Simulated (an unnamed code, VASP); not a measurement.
# TiS2: VASP beside the unnamed code, part 2 of 2

Wanted: the spread between two codes on one cell, functional and k mesh. The cell is taken from a series of runs on this material, whose earlier steps may have relaxed, scaled, displaced or heated it; both programs get it as it stands.

VASP 6.6.1 and the unnamed code.

So far: The starting structure; VASP: zone-centre phonons, PBE with D3(BJ).

**3. The unnamed code: zone-centre phonons, PBE with D3(BJ)**

Level of this step: the unnamed code beside VASP: Kohn-Sham DFT, plane waves, PBE with D3(BJ) (unnamed code).

The unnamed code runs on its PAW soft_1 files.

The same cell, functional, mesh and smearing now go to the unnamed code, which takes its cutoff from its data sets.

Contents of input.yaml:

```yaml
crystal:
  lattice:
    - [3.3887531053, 0.0, 0.0]
    - [-1.6943765527, 2.9347462764, 0.0]
    - [0.0, 0.0, 5.7575163141]
  atoms:
    - { symbol: S, position: [0.3333333333, 0.6666666667, 0.2473200781] }
    - { symbol: S, position: [0.6666666667, 0.3333333333, 0.7526799219] }
    - { symbol: Ti, position: [0.0, 0.0, 0.0] }
kpoints:
  mp_grid: { grid: [15, 15, 8] }
hamiltonian:
  xc: pbe
  dispersion: d3bj
  pseudopotentials: { kind: paw, paw: { folder: soft_1 } }
scf:
  occupations: { method: methfessel_paxton, width: 0.2 }
output:
  eigenvalues: true
phonons:
  method: dfpt
```

The run is started by

```
$ dft run input.yaml --threads 4 --pin off --max-ram 10240MiB --backend cpu --events-out ev --progress --plain --runs-dir out
```

Numbers of over 12 decimals in the logs are rounded to 6 here.

Log:

```text
Engine: dft, x86_64-unknown-linux-gnu
Pseudopotentials: kind: paw
Pseudopotential: S, paw, valence charge 6, recommended cutoff 420 eV (normal), soft_1/S.paw
Pseudopotential: Ti, paw, valence charge 12, recommended cutoff 420 eV (normal), soft_1/Ti.paw
Functional definition: PBE
  parameter kappa = 0.804
  parameter beta = 0.066725
  exchange = pbe_x(kappa = kappa, mu = beta*pi^2/3)
  correlation = pbe_c(beta = beta)
Crystal: 3 atoms, lattice volume = 57.259 Å³
Basis set: ecut = 420 eV, 1135 PW (Γ), exchange–correlation on 48×48×80 points (8 copies of the dense FFT grid, shifted against one another)
Bands: 16, of which v1, the nominal top of the filled ones, is band 12 counted from 1 (11 counted from 0)
Symmetry: 12 space group operations
k-points: 488 of 1800 (irreducible under 2 space group operations, time reversal used)
Non-local potential: S, projectors of the file, l = 0: 2, l = 1: 2, l = 2: 1
Non-local potential: Ti, projectors of the file, l = 0: 3, l = 1: 2, l = 2: 3, l = 3: 1
PAW form: soft (Blöchl's): semilocal exchange-correlation on the pseudo side does not see the compensation charge
PAW one-centre angular grid: S, 110 points (default); XC on 64 Gauss nodes
PAW one-centre angular grid: Ti, 590 points (default); XC on 64 Gauss nodes
Initial density: superposition of atomic densities (chi_scale 0.1, normalization cell, long waves kept (reshape's long-wave potential 0.07 eV rms))
Initial wavefunctions: pseudopotential atomic-orbital guess
Functional: x = pbe(κ = 0.804, μ = 0.219515), c = pbe(β = 0.066725)
SCF iter   1: F=—  HF=-4310.440843 eV  |F-HF|=—  |Δ(HF+E_count)|=         —  Δρ=8.47e-2  dr2=1.30e1  ethr=3.10e-3  ⟨swp⟩=5.5  Hψ=42387  notcnv=0
preconditioner: auto → Kerker (q_TF=auto, 2.360 Å⁻¹)  [metal: Δε(μ)=0.014 eV  Ē_g=6.437 eV  σ=0.200 eV  W_gap=0.06  n_scr=10 (ndim 8)  ℏωp=19.6 eV  f_vac=0.000  D(μ)=1.49/eV (n_scr^D=8)]
SCF iter   2: F=—  HF=-4309.438319 eV  |F-HF|=—  |Δ(HF+E_count)|=    1.00e0  S|Δr|=    0.00e0  Δρ=4.41e-2  dr2=4.37e0  ethr=3.10e-3  ⟨swp⟩=2.6  Hψ=13698  notcnv=0
SCF iter   3: F=—  HF=-4308.844042 eV  |F-HF|=—  |Δ(HF+E_count)|=   5.94e-1  S|Δr|=    0.00e0  Δρ=9.62e-3  dr2=1.87e-1  ethr=3.10e-3  ⟨swp⟩=2.9  Hψ=13355  notcnv=0
SCF iter   4: F=—  HF=-4308.820234 eV  |F-HF|=—  |Δ(HF+E_count)|=   2.38e-2  S|Δr|=    0.00e0  Δρ=3.85e-3  dr2=1.70e-2  ethr=7.80e-4  ⟨swp⟩=1.3  Hψ=11550  notcnv=0
SCF iter   5: F=—  HF=-4308.822413 eV  |F-HF|=—  |Δ(HF+E_count)|=   2.18e-3  S|Δr|=    0.00e0  Δρ=1.65e-3  dr2=2.39e-3  ethr=7.08e-5  ⟨swp⟩=2.0  Hψ=10799  notcnv=0
SCF iter   6: F=—  HF=-4308.823283 eV  |F-HF|=—  |Δ(HF+E_count)|=   8.69e-4  S|Δr|=    0.00e0  Δρ=5.35e-4  dr2=2.19e-4  ethr=9.97e-6  ⟨swp⟩=2.0  Hψ=10662  notcnv=0
SCF iter   7: F=—  HF=-4308.823347 eV  |F-HF|=—  |Δ(HF+E_count)|=   6.43e-5  S|Δr|=    0.00e0  Δρ=1.17e-4  dr2=1.18e-5  ethr=9.14e-7  ⟨swp⟩=2.2  Hψ=11601  notcnv=0
SCF iter   8: F=—  HF=-4308.823355 eV  |F-HF|=—  |Δ(HF+E_count)|=   7.54e-6  S|Δr|=    0.00e0  Δρ=2.32e-5  dr2=3.82e-7  ethr=4.93e-8  ⟨swp⟩=2.2  Hψ=11350  notcnv=0
SCF iter   9: F=—  HF=-4308.823355 eV  |F-HF|=—  |Δ(HF+E_count)|=   4.60e-7  S|Δr|=    0.00e0  Δρ=9.29e-6  dr2=7.36e-8  ethr=1.59e-9  ⟨swp⟩=2.0  Hψ=11801  notcnv=0
SCF iter  10: F=—  HF=-4308.823355 eV  |F-HF|=—  |Δ(HF+E_count)|=   1.23e-8  S|Δr|=    0.00e0  Δρ=1.43e-6  dr2=1.25e-9  ethr=3.07e-10  ⟨swp⟩=2.0  Hψ=10254  notcnv=0
SCF iter  11: F=—  HF=-4308.823355 eV  |F-HF|=—  |Δ(HF+E_count)|=   1.39e-9  S|Δr|=    0.00e0  Δρ=5.01e-7  dr2=1.72e-10  ethr=5.21e-12  ⟨swp⟩=2.1  Hψ=13697  notcnv=0
SCF iter  12: F=-4308.823355 eV  HF=-4308.823355 eV  |F-HF|=1.27e-11  |Δ(HF+E_count)|=  1.33e-10  S|Δr|=    0.00e0  Δρ=9.36e-8  dr2=5.71e-12  ethr=1.00e-12  ⟨swp⟩=5.7  Hψ=41616  notcnv=0
the search or the solves at the SCF's close seem to have found levels that the self-consistency loop had missed (the run counts 1). By its estimate they hold under 1e-12 electrons; where the run keeps them, the occupations were computed again with them
SCF 1 converged in 12 iterations: F = -4308.823355 eV  dr2 = 5.71e-12
  greatest PAW one-centre occupation: 0.999 electrons in one spin orbital (limit 2), on the Ti atom at site 2 (counted from 0), in its partial waves of l = 0
DFPT response loops at Γ: preconditioner auto → Kerker (q_TF=auto, 2.360 Å⁻¹) (partly filled bands, converged f_vac=0.009); β = 1.00, the filter's whole step (`scf.mixing.beta` (0.50) is not read by the response loops under this deck's `scf.mixing.preconditioner`; to damp them name `kerker` or `kerker_dos`, under which they read `scf.mixing.beta`, and type it under 1.00, their step now; both keys bind the ground state too); Broyden in place of MSR1
SCF converged after 12 iterations
Stability not checked: this state was not tested for a lower state beside it, because cold or Methfessel-Paxton smearing, or corrected tetrahedra, fill the levels in a way that the test cannot read (fill_not_monotonic; see scf.lower_state_search)
Free energy (F): -4308.823355 eV
Harris-Foulkes:  -4308.823355 eV  (|F-HF|=1.27e-11)
Internal energy: -4308.825979 eV  (E = F + TS)
E sigma→0 (E₀):  -4308.824011 eV
Entropy (-TS):   0.002624 eV (0.875 meV/atom)
Fermi energy:    7.790308 eV
Step filling:    the computed levels leave a gap of 0.0000 eV = 0.0 smearing widths at the electron count; against every level under it full and every level over it empty, smearing changes F+E_penalty+E_count by +0.777 meV and its σ→0 estimate by +0.121 meV
--- Per-component energies (eV) ---
  E_band       = -214.916757
  E_kinetic    = 490.476411
  E_local      = -1665.439059  (includes V_loc(G=0)·N_el)
  E_nonlocal   = 127.973528
  E_hartree    = 667.119828
  E_xc         = -294.475968
  E_vxc        = -311.528159  (∫ρ·V_xc dr)
  E_paw        = -2257.781928  (= ΣΔE_a)
  E_vpaw       = -190.639051  (= ΣTr[D̂ρ^β])
  E_aug_tail   = -0.000073  (compensation charges beyond the density's cutoff)
  E_ewald      = -1375.544067
  E_disp       = -1.154650  (pairwise vdW)
  E_smearing   = 0.002624  (= −TS)
  E_closure    = -0.000000  (closes the sum)
  Σ components = -4308.823355   (vs F -4308.823355, Δ=0.00e0)
--- Band table (eV; the first three rows and the last of 488) ---
  k-point 0: bands = [... 8 lower, 5.0339, 7.6731, 7.9115, 7.9115, 8.3052, 8.3052, 8.6965, 11.3241]
  k-point 1: bands = [... 8 lower, 5.0393, 7.2942, 7.8881, 7.8881, 8.3033, 8.3033, 8.8869, 11.3628]
  k-point 2: bands = [... 8 lower, 5.0525, 6.5546, 7.8331, 7.8331, 8.2980, 8.2980, 9.1273, 11.4565]
  k-point 487: bands = [... 8 lower, 4.5714, 4.8104, 5.2155, 6.0297, 8.7922, 9.3908, 9.6139, 10.6839]
--- Phonons (Γ-DFPT): 4 representative perturbations + reference, on 488 of 1800 k-points (Σ response iterations 12) ---
  k mesh reduced under 2 symmetry operations, with k and −k counted as one. Each operation leaves every solved perturbation unchanged. A smaller set is not used because it would not reduce the number of displacements times k-points to solve
  ASR residual: 4.151e-5 → 0.000e0 eV/Å²; symmetrization residual: 5.129e-6 eV/Å²
  pairwise dispersion correction: d3bj (s6 = 1.0, s8 = 0.7875, a1 = 0.4289, a2_bohr = 4.4407), with the weights of each atom's references fixed at the reference crystal's, and the forces and stress that the weights' published response gives there kept as a pressure on the atom's counted neighbours (hamiltonian.dispersion)
  ASR residual per site (eV/Å²): 4.15e-5 4.15e-5 6.92e-6
  Γ frequencies (cm⁻¹): 0.00 0.00 0.00 146.17 146.17 238.32 238.32 330.58 364.41
  non-analytic LO–TO correction: not included (Born effective charges unavailable; polar crystals: no LO–TO splitting at Γ)
```

It took 54 s on 4 threads of Intel Xeon at 2.70GHz, shared host; peak memory 1.6 GiB.

**4. Differences**

Known differences besides the potentials themselves: the cutoff is 420 eV in the unnamed code and 500 eV in VASP; the unnamed code takes the dispersion share of the force constants at frozen C6 weights, VASP differentiates the full forces; VASP uses finite displacements, the unnamed code perturbation theory. Total energies have different zeros and are not compared.

Compared:

| quantity | unnamed code | VASP | difference |
| --- | --- | --- | --- |
| optical mode 1 to 2 (cm⁻¹) | 146.2 | 147.0 | -0.57 % |
| optical mode 3 to 4 (cm⁻¹) | 238.3 | 238.5 | -0.09 % |
| optical mode 5 (cm⁻¹) | 330.6 | 330.6 | -0.01 % |
| optical mode 6 (cm⁻¹) | 364.4 | 365.8 | -0.39 % |

Modes are paired by rising frequency, not by their patterns, so a pair may set unlike modes beside each other; they are those without the splitting of longitudinal modes.

**5. Results**

| Quantity | Value |
| --- | --- |
| r.m.s. difference of the optical zone-centre modes, each program's sorted by frequency (zone-centre phonons, PBE with D3(BJ)) | 0.77 cm⁻¹ |
| difference in optical mode 1 to 2 (zone-centre phonons, PBE with D3(BJ)) | -0.6 % |

In words: The r.m.s. difference of the optical zone-centre modes, each program's sorted by frequency is 0.77 cm⁻¹ (zone-centre phonons, PBE with D3(BJ)). Among the rows given in per cent, the largest difference of the zone-centre phonons, PBE with D3(BJ) pair is in optical mode 1 to 2, -0.6 %. Such differences can come from data sets, numerical settings and the points named under the comparisons, not from the functional's error against experiment.

[Lines on the potential files, build, host, timing and source positions are cut from VASP's logs without a mark.]

[Logs are printed without paths, hosts, clocks, repeated set-up lines and the standing remarks that a program may print on its own settings, such as how far it seeks lower states.]

[Hosts, paths, dates, database ids (printed as entryN), source tags and the programs' standing remarks are cut or masked in the printed files.]

[VASP runs that did not converge can be left out without a line of their own.]
